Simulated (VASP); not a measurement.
## Shielding tensors and field gradients of NaCl

What are the shielding tensors of NaCl? The cell is of the CsCl type, one of the forms listed for this formula. The start is a cell from a database of measured crystal structures.

Method: LDA; plane waves and PAW (Cl, Na_pv), in the first sound run; inputs show where later runs differ, in VASP 6.6.1.

## (1) The structure

Symmetry: Pm-3m, No. 221, cubic system. Conventional cell: a = 2.860 Å, b = 2.860 Å, c = 2.860 Å, α = 90.00°, β = 90.00°, γ = 90.00°. Nearest to Cl lie 8 Na at 2.48 Å. Nearest to Na lie 8 Cl at 2.48 Å. Farther neighbours and most contacts between anions are not listed.

Structure file:

```cif
data_structure
_symmetry_space_group_name_H-M 'P 1'
_symmetry_Int_Tables_number 1
_cell_length_a 2.8600
_cell_length_b 2.8600
_cell_length_c 2.8600
_cell_angle_alpha 90.000
_cell_angle_beta 90.000
_cell_angle_gamma 90.000
_cell_volume 23.39
loop_
_atom_site_label
_atom_site_type_symbol
_atom_site_fract_x
_atom_site_fract_y
_atom_site_fract_z
_atom_site_occupancy
Cl1 Cl 0.50000 0.50000 0.50000 1
Na2 Na 0.00000 0.00000 0.00000 1
```

## (2) Ground state

Linear response needs an insulator, so the gap is checked first.

File INCAR:

```
SYSTEM = NaCl
PREC = Accurate
ENCUT = 400
EDIFF = 1E-07
NELM = 100
ISMEAR = 0
SIGMA = 0.01
LREAL = .FALSE.
ALGO = Normal
GGA = CA
NBANDS = 13
LORBIT = 11
LWAVE = .FALSE.
LCHARG = .FALSE.
KPAR = 4
```

File POSCAR:

```
NaCl
1.0
    2.8600000000      0.0000000000      0.0000000000
    0.0000000000      2.8600000000      0.0000000000
    0.0000000000      0.0000000000      2.8600000000
Cl Na
1 1
Direct
    0.5000000000      0.5000000000      0.5000000000
    0.0000000000      0.0000000000      0.0000000000
```

File KPOINTS:

```
Automatic mesh
0
Gamma
7 7 7
0 0 0
```

The projector-augmented-wave data sets are Cl and Na_pv (PBE family, release 64).

Run with:

```console
mpirun -np 4 vasp_std
```

What it wrote:

```text
[banner, memory and clock lines left out]
running    4 mpi-ranks, on    1 nodes
 distrk:  each k-point on    1 cores,    4 groups
 distr:  one band on    1 cores,    1 groups

 POSCAR found type information on POSCAR ClNa
 POSCAR found :  2 types and       2 ions
|                                                                             |
|               ----> ADVICE to this user running VASP <----                  |
|                                                                             |
|     You enforced a specific xc type in the INCAR file but a different       |
|     [... a line on the potential file left out ...]
|     I HOPE YOU KNOW WHAT YOU ARE DOING!                                     |
|                                                                             |

 LDA part: xc-table for (Slater(with rela. corr.)+CA(PZ))
 , standard interpolation
 POSCAR, INCAR and KPOINTS ok, starting setup
 FFT: planning ... GRIDC
 FFT: planning ... GRID_SOFT
 FFT: planning ... GRID
 WAVECAR not read
 entering main loop
       N       E                     dE             d eps       ncg     rms          rms(c)
DAV:   1     0.882614435796E+02    0.88261E+02   -0.63330E+03   559   0.106E+03
DAV:   2    -0.140217031691E+01   -0.89664E+02   -0.83900E+02   570   0.297E+02
DAV:   3    -0.580727530838E+01   -0.44051E+01   -0.43853E+01   670   0.620E+01
DAV:   4    -0.585515807140E+01   -0.47883E-01   -0.47871E-01   570   0.654E+00
DAV:   5    -0.585594025094E+01   -0.78218E-03   -0.78216E-03   645   0.846E-01    0.598E+00
DAV:   6    -0.560540101746E+01    0.25054E+00   -0.24707E-01   703   0.820E+00    0.370E+00
DAV:   7    -0.555730302598E+01    0.48098E-01   -0.10986E-01   770   0.432E+00    0.156E+00
DAV:   8    -0.555417188094E+01    0.31311E-02   -0.90480E-03   605   0.118E+00    0.216E-01
DAV:   9    -0.555402874414E+01    0.14314E-03   -0.34418E-04   662   0.350E-01    0.474E-02
DAV:  10    -0.555402760768E+01    0.11365E-05   -0.22042E-05   689   0.908E-02    0.101E-02
DAV:  11    -0.555402771445E+01   -0.10677E-06   -0.28351E-06   634   0.219E-02    0.421E-03
DAV:  12    -0.555402768862E+01    0.25834E-07   -0.10510E-07   410   0.345E-03
   1 F= -.55540277E+01 E0= -.55540277E+01  d E =-.367983E-12
```

Elapsed: 1.4 s, on 4 MPI ranks of AMD EPYC 7R43, shared host; peak memory 0.32 GiB; 3.7 s of CPU time.

The logs omit lines about the potential files and the build; timing stands in the text.

From OUTCAR (step 2):

```text
ion  position               nearest neighbor table
   1  0.500  0.500  0.500-   2 2.48   2 2.48   2 2.48   2 2.48   2 2.48   2 2.48   2 2.48   2 2.48

  LATTYP: Found a simple cubic cell.
 ALAT       =     2.8600000000

 Subroutine GETGRP returns: Found 48 space group operations
 (whereof 48 operations were pure point group operations)

The static configuration has the point symmetry O_h .

 Found     20 irreducible k-points:

   k-points           NKPTS =     20   k-points in BZ     NKDIM =     20   number of bands    NBANDS=     13

   dimension x,y,z NGX =    20 NGY =   20 NGZ =   20
   dimension x,y,z NGXF=    40 NGYF=   40 NGZF=   40

   ENCUT  =  400.0 eV  29.40 Ry    5.42 a.u.   4.66  4.66  4.66*2*pi/ulx,y,z

   NELECT =      14.0000    total number of electrons

 k-points in reciprocal lattice and weights: Automatic mesh
   0.00000000  0.00000000  0.00000000       0.003
   0.14285714  0.00000000  0.00000000       0.017
   0.28571429  0.00000000  0.00000000       0.017
   0.42857143  0.00000000  0.00000000       0.017
   0.14285714  0.14285714  0.00000000       0.035
   0.28571429  0.14285714  0.00000000       0.070
   0.42857143  0.14285714  0.00000000       0.070
   0.28571429  0.28571429  0.00000000       0.035
   0.42857143  0.28571429  0.00000000       0.070
[...]
0.42857143  0.42857143  0.28571429       0.070
   0.42857143  0.42857143  0.42857143       0.023

 average (electrostatic) potential at core
       1 -88.1204       2 -41.3009

 E-fermi :   6.5732

 k-point     1 :       0.0000    0.0000    0.0000
  band No.  band energies     occupation
    ...
      3     -16.0808      2.00000
      4     -10.3411      2.00000
      5       5.3290      2.00000
      6       5.3290      2.00000
      7       5.3290      2.00000
      8      13.0403      0.00000
      9      13.0403      0.00000
     10      13.6227      0.00000
     11      24.4607      0.00000
     12      24.4607      0.00000
    ...

 k-point     2 :       0.1429    0.0000    0.0000
  band No.  band energies     occupation
    ...
      3     -16.0738      2.00000
      4     -10.0668      2.00000
      5       3.8339      2.00000
      6       5.4127      2.00000
      7       5.4127      2.00000
      8      13.3682      0.00000
      9      13.6928      0.00000
     10      15.2681      0.00000
     11      22.8390      0.00000
     12      22.8390      0.00000
    ...

 k-point     3 :       0.2857    0.0000    0.0000
  band No.  band energies     occupation
    ...
      3     -16.0574      2.00000
      4      -9.3872      2.00000
      5       1.4268      2.00000
      6       5.6122      2.00000
      7       5.6122      2.00000
      8      14.3036      0.00000
      9      14.5437      0.00000
     10      18.6335      0.00000
     11      20.6573      0.00000
     12      20.6573      0.00000
    ...

  Total        7.9854002      7.9854002      7.9854002      0.0000000      0.0000000      0.0000000
  in kB      546.9015684    546.9015684    546.9015684      0.0000000      0.0000000      0.0000000
  external PRESSURE =     546.9015684 kB  Pullay stress =       0.0000000 kB

  energy-cutoff  :      400.00
  volume of cell :       23.39
      direct lattice vectors                 reciprocal lattice vectors
     2.860000000  0.000000000  0.000000000     0.349650350  0.000000000  0.000000000
     0.000000000  2.860000000  0.000000000     0.000000000  0.349650350  0.000000000
     0.000000000  0.000000000  2.860000000     0.000000000  0.000000000  0.349650350

 POSITION                                       TOTAL-FORCE (eV/Angst)
 -----------------------------------------------------------------------------------
      1.43000      1.43000      1.43000         0.000000      0.000000      0.000000
      0.00000      0.00000      0.00000         0.000000      0.000000      0.000000
 -----------------------------------------------------------------------------------
    total drift:                                0.000000      0.000000      0.000000

  FREE ENERGIE OF THE ION-ELECTRON SYSTEM (eV)
  ---------------------------------------------------
  free  energy   TOTEN  =        -5.5540276886 eV

  energy  without entropy=       -5.5540276886  energy(sigma->0) =       -5.55402769

 total charge
# of ion       s       p       d       tot
------------------------------------------
    1        1.595   3.710   0.000   5.305
    2        0.101   6.062   0.000   6.163
--------------------------------------------------
tot          1.696   9.772   0.000  11.468

[... 3 further parts left out ...]
```

The gap is read on the k-mesh alone, so it is an upper bound where the band edges lie off the mesh. The PAW data sets were made with PBE, though LDA sets exist; this is a small mismatch.

A gap read on the k-mesh alone can miss the band edges.

Numbers from this step:

```
free energy (TOTEN)            : -5.554 eV
Fermi energy                   : 6.573 eV
pressure                       : 54.69 GPa
gap on the k-mesh              : 4.632 eV
least direct gap on the k-mesh : 4.632 eV
```

The cell has a gap of 4.63 eV on this mesh and a pressure of +54.7 GPa, which holds the misfit of the given cell and coordinates with this functional, and any error of cutoff, mesh and data sets.

(Continued in part 2 of 2.)

[Lines on the potential files, build, host, timing and source positions are cut from VASP's logs without a mark.]

[Logs are printed without paths, hosts, clocks, repeated set-up lines and the standing remarks that a program may print on its own settings, such as how far it seeks lower states.]

[Hosts, paths, dates, database ids (printed as entryN), source tags and the programs' standing remarks are cut or masked in the printed files.]
